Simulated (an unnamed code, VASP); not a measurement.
# ZnSe (Stilleite): VASP beside the unnamed code

Aim: how closely do two programs agree when they are given the same cell, functional and k mesh? The cell is taken from a series of runs on this material, whose earlier steps may have relaxed, scaled, displaced or heated it; both programs get it as it stands.

Main program and level: unnamed code; plane waves, with VASP 6.6.1 beside it; LDA.

**1. The structure**

Symmetry: R3m, No. 160, trigonal system. Conventional cell: a = 3.897 Å, b = 3.897 Å, c = 9.708 Å, α = 90.00°, β = 90.00°, γ = 120.00°. Nearest to Zn lie 4 Se at 2.40 to 2.41 Å. Se has 4 Zn at 2.40 to 2.41 Å nearest. Farther neighbours and most contacts between anions are not listed.

As a file:

```cif
data_structure
_symmetry_space_group_name_H-M 'P 1'
_symmetry_Int_Tables_number 1
_cell_length_a 3.9414
_cell_length_b 3.9414
_cell_length_c 3.9414
_cell_angle_alpha 59.261
_cell_angle_beta 59.261
_cell_angle_gamma 59.261
_cell_volume 42.57
loop_
_atom_site_label
_atom_site_type_symbol
_atom_site_fract_x
_atom_site_fract_y
_atom_site_fract_z
_atom_site_occupancy
Zn1 Zn 0.99897 0.99897 0.99897 1
Se2 Se 0.75103 0.75103 0.75103 1
```

**2. VASP: zone-centre phonons, LDA**

Second derivatives magnify differences that forces hide, and they need a tight electronic threshold.

Lines of VASP's logs that name or quote its potential files are left out.

Input file INCAR:

```
SYSTEM = ZnSe
PREC = Accurate
ENCUT = 500
EDIFF = 1E-08
NELM = 120
ISMEAR = 0
SIGMA = 0.01
LREAL = .FALSE.
ALGO = Normal
GGA = CA
NBANDS = 15
LORBIT = 11
LWAVE = .FALSE.
LCHARG = .FALSE.
ISIF = 2
IBRION = 8
LEPSILON = .TRUE.
LASPH = .TRUE.
GGA_COMPAT = .FALSE.
EFERMI = MIDGAP
KPAR = 2
```

Input file POSCAR:

```
ZnSe
1.0
    0.0310853011      2.7869239724      2.7869239724
    2.7869239724      0.0310853011      2.7869239724
    2.7869239724      2.7869239724      0.0310853011
Zn Se
1 1
Direct
    0.9989673204      0.9989673204      0.9989673204
    0.7510326796      0.7510326796      0.7510326796
```

Input file KPOINTS:

```
Automatic mesh
0
Gamma
12 12 12
0 0 0
```

PAW data sets: Zn and Se (LDA family, release 64).

Started as:

```bash
> mpirun -np 2 vasp_std
```

Numbers of over 12 decimals in the logs are rounded to 6 here.

Output:

```text
[banner, memory and clock lines left out]
running    2 mpi-ranks, on    1 nodes
 distrk:  each k-point on    1 cores,    2 groups
 distr:  one band on    1 cores,    1 groups

 POSCAR found type information on POSCAR ZnSe
 POSCAR found :  2 types and       2 ions
 LDA part: xc-table for (Slater(with rela. corr.)+CA(PZ))
 , standard interpolation
 POSCAR, INCAR and KPOINTS ok, starting setup
 FFT: planning ... GRIDC
 FFT: planning ... GRID_SOFT
 FFT: planning ... GRID
 WAVECAR not read
 entering main loop
       N       E                     dE             d eps       ncg     rms          rms(c)
DAV:   1     0.858186961356E+02    0.85819E+02   -0.87591E+03  5670   0.137E+03
DAV:   2    -0.226921756970E+01   -0.88088E+02   -0.83367E+02  6286   0.260E+02
DAV:   3    -0.763547111003E+01   -0.53663E+01   -0.53431E+01  6867   0.639E+01
DAV:   4    -0.768135875026E+01   -0.45888E-01   -0.45881E-01  6755   0.629E+00
DAV:   5    -0.768158649898E+01   -0.22775E-03   -0.22775E-03  7252   0.410E-01    0.543E+00
DAV:   6    -0.739922318294E+01    0.28236E+00   -0.59551E-01  7989   0.276E+01    0.409E+00
DAV:   7    -0.737236875055E+01    0.26854E-01   -0.17000E-01  6720   0.420E+00    0.168E+00
DAV:   8    -0.736789670335E+01    0.44720E-02   -0.37004E-03  8502   0.873E-01    0.432E-01
DAV:   9    -0.736732737688E+01    0.56933E-03   -0.97821E-04  6776   0.268E-01    0.586E-02
DAV:  10    -0.736734499739E+01   -0.17621E-04   -0.12891E-04  7196   0.125E-01    0.193E-02
DAV:  11    -0.736733691868E+01    0.80787E-05   -0.17263E-05  8603   0.680E-02    0.479E-03
DAV:  12    -0.736733693602E+01   -0.17337E-07   -0.28856E-06  6685   0.131E-02    0.119E-03
DAV:  13    -0.736733695965E+01   -0.23634E-07   -0.12036E-07  7168   0.294E-03    0.484E-04
DAV:  14    -0.736733696031E+01   -0.66325E-09   -0.10551E-09  4109   0.470E-04
   1 F= -.73673370E+01 E0= -.73673370E+01  d E =0.000000E+00
 Linear response reoptimize wavefunctions to high precision
DAV:   1    -0.736733695972E+01    0.59208E-09   -0.12520E-09  5208   0.694E-04
DAV:   2    -0.736733695974E+01   -0.19327E-10   -0.40234E-10  3479   0.152E-04
 Linear response G [H, r] |phi>, progress :
  Direction:   1
       N       E                     dE             d eps       ncg     rms
RMM:   1    -0.510651257252E+02   -0.51065E+02    0.19080E+02  9293   0.709E+01
RMM:   2    -0.525613714798E+02   -0.14962E+01   -0.90647E+00  9674   0.236E+01
RMM:   3    -0.527552784042E+02   -0.19391E+00   -0.43619E-01 10148   0.490E+00
RMM:   4    -0.527633051935E+02   -0.80268E-02   -0.26769E-02 10670   0.960E-01
RMM:   5    -0.527631830717E+02    0.12212E-03   -0.30385E-03 10832   0.243E-01
RMM:   6    -0.527631608281E+02    0.22244E-04   -0.80664E-04 11050   0.662E-02
RMM:   7    -0.527631233164E+02    0.37512E-04   -0.22360E-04 10890   0.209E-02
RMM:   8    -0.527631135251E+02    0.97913E-05   -0.20057E-05  9672   0.703E-03
RMM:   9    -0.527631069946E+02    0.65305E-05    0.88417E-05  8639   0.265E-03
RMM:  10    -0.527631065006E+02    0.49403E-06    0.38060E-05  7974   0.119E-03
RMM:  11    -0.527631036659E+02    0.28347E-05    0.71867E-05  7042   0.691E-04
RMM:  12    -0.527631055556E+02   -0.18897E-05    0.30868E-05  6319   0.517E-04
RMM:  13    -0.527631038321E+02    0.17234E-05    0.89858E-05  5636   0.459E-04
RMM:  14    -0.527631059423E+02   -0.21101E-05    0.39320E-05  5090   0.439E-04
RMM:  15    -0.527631037253E+02    0.22170E-05    0.84218E-05  4724   0.433E-04
RMM:  16    -0.527631053983E+02   -0.16730E-05    0.43615E-05  4399   0.429E-04
 Linear response G [H, r] |phi>, progress :
  Direction:   2
       N       E                     dE             d eps       ncg     rms
RMM:   1    -0.544471714058E+02   -0.54447E+02    0.13558E+02  9328   0.681E+01
RMM:   2    -0.570356706914E+02   -0.25885E+01   -0.91163E+00  9550   0.226E+01
RMM:   3    -0.571361586882E+02   -0.10049E+00   -0.38217E-01 10183   0.465E+00
RMM:   4    -0.571422304967E+02   -0.60718E-02   -0.33336E-02 10652   0.950E-01
RMM:   5    -0.571417521695E+02    0.47833E-03   -0.53961E-03 10764   0.247E-01
RMM:   6    -0.571416053656E+02    0.14680E-03   -0.14529E-03 10966   0.694E-02
RMM:   7    -0.571415324323E+02    0.72933E-04   -0.48804E-04 10888   0.222E-02
RMM:   8    -0.571415072944E+02    0.25138E-04   -0.18850E-04  9667   0.780E-03
RMM:   9    -0.571414955742E+02    0.11720E-04   -0.49497E-05  8610   0.293E-03
RMM:  10    -0.571414916261E+02    0.39481E-05   -0.21994E-06  7896   0.130E-03
RMM:  11    -0.571414896853E+02    0.19408E-05    0.37637E-05  6810   0.673E-04
RMM:  12    -0.571414892072E+02    0.47813E-06    0.48353E-05  6201   0.469E-04
RMM:  13    -0.571414888087E+02    0.39845E-06    0.91918E-05  5710   0.381E-04
RMM:  14    -0.571414886690E+02    0.13972E-06    0.76229E-05  5318   0.355E-04
RMM:  15    -0.571414880504E+02    0.61861E-06    0.91702E-05  4887   0.342E-04
RMM:  16    -0.571414881145E+02   -0.64083E-07    0.80563E-05  4481   0.343E-04
[...]
RMM:  16    -0.460238850044E+02    0.28791E-06    0.10803E-05  4576   0.403E-04
 Linear response to external field (no local field effect), progress :
  Direction:   1
       N       E                     dE             d eps       ncg     rms          rms(c)
RMM:   1    -0.788091250406E+00   -0.78809E+00   -0.31239E+00  7748   0.371E+00
[...]
RMM:   3    -0.784334286650E+00    0.38687E-01   -0.23562E-02 24309   0.851E-01    0.736E-01
RMM:   4    -0.797171423179E+00   -0.12837E-01   -0.26540E-02 25311   0.871E-01    0.140E-01
RMM:   5    -0.804497635778E+00   -0.73262E-02   -0.11273E-03 25142   0.185E-01    0.281E-02
RMM:   6    -0.805264626735E+00   -0.76699E-03   -0.43971E-05 23217   0.480E-02    0.162E-02
RMM:   7    -0.805523900849E+00   -0.25927E-03   -0.13323E-06 24314   0.135E-02    0.230E-03
RMM:   8    -0.805560567624E+00   -0.36667E-04   -0.13375E-07 25804   0.324E-03    0.949E-04
RMM:   9    -0.805559447301E+00    0.11203E-05   -0.12767E-07 24566   0.974E-04    0.203E-04
RMM:  10    -0.805561206994E+00   -0.17597E-05   -0.45213E-09 25038   0.344E-04    0.894E-05
RMM:  11    -0.805561403744E+00   -0.19675E-06    0.14209E-07 18878   0.109E-04    0.215E-05
RMM:  12    -0.805561263565E+00    0.14018E-06    0.21904E-08 10968   0.582E-05    0.473E-06
 change of polarisation eV/A/(eV/A) component  1 :     1.525     0.285    -0.272
 dielectric tensor                  component  1 :     7.482     1.213    -1.157
 Linear response to external field, progress :
  Direction:   2
       N       E                     dE             d eps       ncg     rms          rms(c)
RMM:   1    -0.762997194451E+00   -0.76300E+00   -0.30723E+00 19313   0.365E+00
RMM:   2    -0.823038550217E+00   -0.60041E-01   -0.13559E-02 25146   0.696E-01    0.137E+00
RMM:   3    -0.784344136337E+00    0.38694E-01   -0.23621E-02 24315   0.851E-01    0.736E-01
RMM:   4    -0.797186333358E+00   -0.12842E-01   -0.26655E-02 25311   0.871E-01    0.140E-01
RMM:   5    -0.804501979299E+00   -0.73156E-02   -0.11129E-03 25146   0.185E-01    0.281E-02
RMM:   6    -0.805268885202E+00   -0.76691E-03   -0.31956E-05 23210   0.481E-02    0.162E-02
RMM:   7    -0.805529109763E+00   -0.26022E-03   -0.19102E-06 24309   0.135E-02    0.229E-03
RMM:   8    -0.805565593929E+00   -0.36484E-04    0.50242E-07 25790   0.325E-03    0.949E-04
RMM:   9    -0.805564542376E+00    0.10516E-05   -0.13636E-07 24560   0.977E-04    0.201E-04
RMM:  10    -0.805566278707E+00   -0.17363E-05    0.11629E-07 25031   0.345E-04    0.875E-05
RMM:  11    -0.805566503335E+00   -0.22463E-06    0.57677E-08 18821   0.108E-04    0.215E-05
RMM:  12    -0.805566358025E+00    0.14531E-06    0.84597E-08 11070   0.587E-05    0.463E-06
 change of polarisation eV/A/(eV/A) component  2 :     0.183     1.525    -0.170
 dielectric tensor                  component  2 :     0.777     7.482    -0.722
 Linear response to external field, progress :
  Direction:   3
       N       E                     dE             d eps       ncg     rms          rms(c)
RMM:   1    -0.763449154593E+00   -0.76345E+00   -0.30768E+00 19308   0.364E+00
RMM:   2    -0.823047761210E+00   -0.59599E-01   -0.13628E-02 25145   0.696E-01    0.137E+00
RMM:   3    -0.784339864307E+00    0.38708E-01   -0.23545E-02 24312   0.851E-01    0.736E-01
RMM:   4    -0.797178888309E+00   -0.12839E-01   -0.26531E-02 25301   0.871E-01    0.140E-01
RMM:   5    -0.804499545877E+00   -0.73207E-02   -0.11006E-03 25140   0.186E-01    0.281E-02
RMM:   6    -0.805271969225E+00   -0.77242E-03   -0.46869E-05 23211   0.481E-02    0.162E-02
RMM:   7    -0.805530183738E+00   -0.25821E-03   -0.51239E-07 24316   0.135E-02    0.230E-03
RMM:   8    -0.805566817313E+00   -0.36634E-04   -0.60766E-08 25802   0.324E-03    0.948E-04
RMM:   9    -0.805565730480E+00    0.10868E-05    0.10044E-07 24531   0.976E-04    0.203E-04
RMM:  10    -0.805567506494E+00   -0.17760E-05   -0.15821E-08 25075   0.344E-04    0.895E-05
RMM:  11    -0.805567713720E+00   -0.20723E-06    0.10178E-07 18868   0.109E-04    0.216E-05
RMM:  12    -0.805567568747E+00    0.14497E-06    0.14842E-07 10970   0.583E-05    0.470E-06
 change of polarisation eV/A/(eV/A) component  3 :     0.285    -0.272     1.525
 dielectric tensor                  component  3 :     1.211    -1.155     7.482
 Linear response DOF=           2
 Linear response progress:
  Degree of freedom:   1/  2
       N       E                     dE             d eps       ncg     rms          rms(c)
RMM:   1    -0.212865974041E+00   -0.21287E+00   -0.66783E-03 19954   0.208E+00
RMM:   2    -0.211008350118E+00    0.18576E-02   -0.25824E-03 22789   0.394E-01    0.917E-02
RMM:   3    -0.210777695246E+00    0.23065E-03   -0.34301E-05 25955   0.491E-02    0.551E-02
RMM:   4    -0.210502495693E+00    0.27520E-03   -0.17934E-05 26779   0.292E-02    0.284E-03
RMM:   5    -0.210520534498E+00   -0.18039E-04   -0.21584E-07 27624   0.548E-03    0.820E-04
RMM:   6    -0.210519543028E+00    0.99147E-06   -0.19744E-07 28006   0.106E-03    0.319E-04
RMM:   7    -0.210519122600E+00    0.42043E-06    0.13890E-08 27564   0.299E-04    0.504E-05
RMM:   8    -0.210518849794E+00    0.27281E-06   -0.27734E-08 26362   0.101E-04    0.111E-05
RMM:   9    -0.210518853871E+00   -0.40775E-08    0.63740E-10 28517   0.412E-05    0.516E-06
 first order change of Fermi-energy   0.12575E+00
 force on displaced ion       1 direction 1 :  -6.636   0.039   0.039
 Born effective charge ion    1 direction 1 :   1.947   0.018   0.018
 Linear response progress:
  Degree of freedom:   2/  2
       N       E                     dE             d eps       ncg     rms          rms(c)
RMM:   1    -0.824048935182E-01   -0.82405E-01    0.10598E-01 34455   0.178E+00
RMM:   2    -0.818312422917E-01    0.57365E-03   -0.31977E-03 22633   0.513E-01    0.124E-01
RMM:   3    -0.820139715331E-01   -0.18273E-03   -0.18336E-04 25130   0.106E-01    0.679E-02
RMM:   4    -0.823121573857E-01   -0.29819E-03   -0.40152E-05 25447   0.456E-02    0.836E-03
RMM:   5    -0.823192841622E-01   -0.71268E-05   -0.13474E-06 25675   0.897E-03    0.400E-03
RMM:   6    -0.823100823356E-01    0.92018E-05    0.70337E-08 25519   0.235E-03    0.174E-03
RMM:   7    -0.823058010996E-01    0.42812E-05   -0.80267E-08 25715   0.890E-04    0.310E-04
RMM:   8    -0.823077261662E-01   -0.19251E-05    0.31916E-09 26407   0.287E-04    0.450E-05
RMM:   9    -0.823079158696E-01   -0.18970E-06   -0.12057E-08 26863   0.923E-05    0.155E-05
RMM:  10    -0.823078017365E-01    0.11413E-06   -0.40655E-09 26020   0.255E-05    0.419E-06
RMM:  11    -0.823078115039E-01   -0.97675E-08   -0.71056E-09 23832   0.110E-05    0.219E-06
 first order change of Fermi-energy  -0.12530E+00
 force on displaced ion       2 direction 1 :  -6.655   0.034   0.034
 Born effective charge ion    2 direction 1 :  -1.952  -0.018  -0.018
 Born effective charges drift removed
 Linear response finished
```

OUTCAR, selected parts (step 2):

```text
ion  position               nearest neighbor table
   1  0.999  0.999  0.999-   2 2.40   2 2.40   2 2.40   2 2.41
   2  0.751  0.751  0.751-   1 2.40   1 2.40   1 2.40   1 2.41

  LATTYP: Found a trigonal (rhomboedric) cell.
 ALAT       =     3.9414282629
 COS(alpha) =     0.5111221878

 Subroutine GETGRP returns: Found  6 space group operations
 (whereof  6 operations were pure point group operations)

The static configuration has the point symmetry C_3v.

 Found    189 irreducible k-points:

   k-points           NKPTS =    189   k-points in BZ     NKDIM =    189   number of bands    NBANDS=     15

   dimension x,y,z NGX =    30 NGY =   30 NGZ =   30
   dimension x,y,z NGXF=    60 NGYF=   60 NGZF=   60

   ENCUT  =  500.0 eV  36.75 Ry    6.06 a.u.   7.19  7.19  7.19*2*pi/ulx,y,z

   NELECT =      18.0000    total number of electrons

 k-points in reciprocal lattice and weights: Automatic mesh
   0.00000000  0.00000000  0.00000000       0.001
   0.08333333  0.00000000  0.00000000       0.003
   0.16666667  0.00000000  0.00000000       0.003
   0.25000000  0.00000000  0.00000000       0.003
   0.33333333  0.00000000  0.00000000       0.003
   0.41666667  0.00000000  0.00000000       0.003
   0.50000000  0.00000000  0.00000000       0.002
   0.08333333  0.08333333 -0.00000000       0.003
   0.16666667  0.08333333  0.00000000       0.007
[...]
-0.41666667  0.50000000  0.41666667       0.003
   0.50000000  0.50000000  0.50000000       0.001

 average (electrostatic) potential at core
       1 -37.7711       2 -61.7094

  Total        0.3653033      0.3653033      0.3653033     -0.1306471     -0.1306471     -0.1306471
  in kB       13.7494752     13.7494752     13.7494752     -4.9173639     -4.9173639     -4.9173639
  external PRESSURE =      13.7494752 kB  Pullay stress =       0.0000000 kB

  energy-cutoff  :      500.00
  volume of cell :       42.57
      direct lattice vectors                 reciprocal lattice vectors
     0.031085301  2.786923972  2.786923972    -0.182439210  0.180426734  0.180426734
     2.786923972  0.031085301  2.786923972     0.180426734 -0.182439210  0.180426734
     2.786923972  2.786923972  0.031085301     0.180426734  0.180426734 -0.182439210

 POSITION                                       TOTAL-FORCE (eV/Angst)
 -----------------------------------------------------------------------------------
      5.59915      5.59915      5.59915        -0.001095     -0.001095     -0.001095
      4.20949      4.20949      4.20949         0.001095      0.001095      0.001095
 -----------------------------------------------------------------------------------
    total drift:                               -0.000608     -0.000608     -0.000608

 MACROSCOPIC STATIC DIELECTRIC TENSOR (including local field effects in DFT)
 ------------------------------------------------------
           7.481990     0.027756     0.027756
           0.027756     7.481990     0.027756
           0.027756     0.027756     7.481990
 ------------------------------------------------------

 PIEZOELECTRIC TENSOR (including local field effects)  for field in x, y, z        (C/m^2)
          XX          YY          ZZ          XY          YZ          ZX
  --------------------------------------------------------------------------------
  x    -0.02217     0.01411     0.01411     0.00052     0.68410     0.00052
  y     0.01411    -0.02217     0.01411     0.00052     0.00052     0.68410
  z     0.01411     0.01411    -0.02217     0.68410     0.00052     0.00052

 BORN EFFECTIVE CHARGES (including local field effects) (in |e|, cummulative output)
 ---------------------------------------------------------------------------------
 ion    1
    1     1.94949     0.01785     0.01785
    2     0.01785     1.94949     0.01785
    3     0.01785     0.01785     1.94949
 ion    2
    1    -1.94949    -0.01785    -0.01785
    2    -0.01785    -1.94949    -0.01785
    3    -0.01785    -0.01785    -1.94949

 Eigenvectors and eigenvalues of the dynamical matrix
 ----------------------------------------------------

   1 f  =    6.756495 THz    42.452309 2PiTHz  225.372408 cm-1    27.942605 meV
             X         Y         Z           dx          dy          dz
      5.599145  5.599145  5.599145    -0.522715    0.522715    0.000000
      4.209488  4.209488  4.209488     0.476203   -0.476203   -0.000000

   2 f  =    6.756495 THz    42.452309 2PiTHz  225.372408 cm-1    27.942605 meV
             X         Y         Z           dx          dy          dz
      5.599145  5.599145  5.599145    -0.301790   -0.301790    0.603579
      4.209488  4.209488  4.209488     0.274936    0.274936   -0.549871

   3 f  =    6.700874 THz    42.102834 2PiTHz  223.517104 cm-1    27.712576 meV
             X         Y         Z           dx          dy          dz
      5.599145  5.599145  5.599145    -0.426564   -0.426564   -0.426564
      4.209488  4.209488  4.209488     0.389072    0.389072    0.389072

   4 f/i=    0.003676 THz     0.023099 2PiTHz    0.122629 cm-1     0.015204 meV
             X         Y         Z           dx          dy          dz
      5.599145  5.599145  5.599145    -0.441583    0.504556   -0.062973
      4.209488  4.209488  4.209488    -0.484714    0.553838   -0.069124

   5 f/i=    0.003676 THz     0.023099 2PiTHz    0.122629 cm-1     0.015204 meV
             X         Y         Z           dx          dy          dz
      5.599145  5.599145  5.599145     0.327663    0.218591   -0.546254
      4.209488  4.209488  4.209488     0.359667    0.239941   -0.599608

   6 f/i=    0.007634 THz     0.047969 2PiTHz    0.254659 cm-1     0.031574 meV
             X         Y         Z           dx          dy          dz
      5.599145  5.599145  5.599145    -0.389072   -0.389072   -0.389072
      4.209488  4.209488  4.209488    -0.426564   -0.426564   -0.426564

 MACROSCOPIC STATIC DIELECTRIC TENSOR IONIC CONTRIBUTION
 ------------------------------------------------------
           2.432165     0.058319     0.058319
           0.058319     2.432165     0.058319
           0.058319     0.058319     2.432165
 ------------------------------------------------------

 ELASTIC MODULI CONTR FROM IONIC RELAXATION (kBar)
 Direction    XX          YY          ZZ          XY          YZ          ZX
 --------------------------------------------------------------------------------
 XX          -0.8166     -0.7065     -0.7065      5.8663     11.4429      6.1037
 YY          -0.7065     -0.8166     -0.7065      6.1037      5.8663     11.4429
 ZZ          -0.7065     -0.7065     -0.8166     11.4429      6.1037      5.8663
 XY           5.8663      6.1037     11.4429   -262.6800      8.4136      8.4136
 YZ          11.4429      5.8663      6.1037      8.4136   -262.6800      8.4136
 ZX           6.1037     11.4429      5.8663      8.4136      8.4136   -262.6800
 --------------------------------------------------------------------------------

 PIEZOELECTRIC TENSOR IONIC CONTR  for field in x, y, z        (C/m^2)
          XX          YY          ZZ          XY          YZ          ZX
  --------------------------------------------------------------------------------
  x     0.03378     0.01858     0.01858     0.01955    -0.75116    -0.01326
  y     0.01858     0.03378     0.01858    -0.01326     0.01955    -0.75116
  z     0.01858     0.01858     0.03378    -0.75116    -0.01326     0.01955
```

[end of part 1 of 2]

[Lines on the potential files, build, host, timing and source positions are cut from VASP's logs without a mark.]

[Logs are printed without paths, hosts, clocks, repeated set-up lines and the standing remarks that a program may print on its own settings, such as how far it seeks lower states.]

[Hosts, paths, dates, database ids (printed as entryN), source tags and the programs' standing remarks are cut or masked in the printed files.]

[VASP runs that did not converge can be left out without a line of their own.]
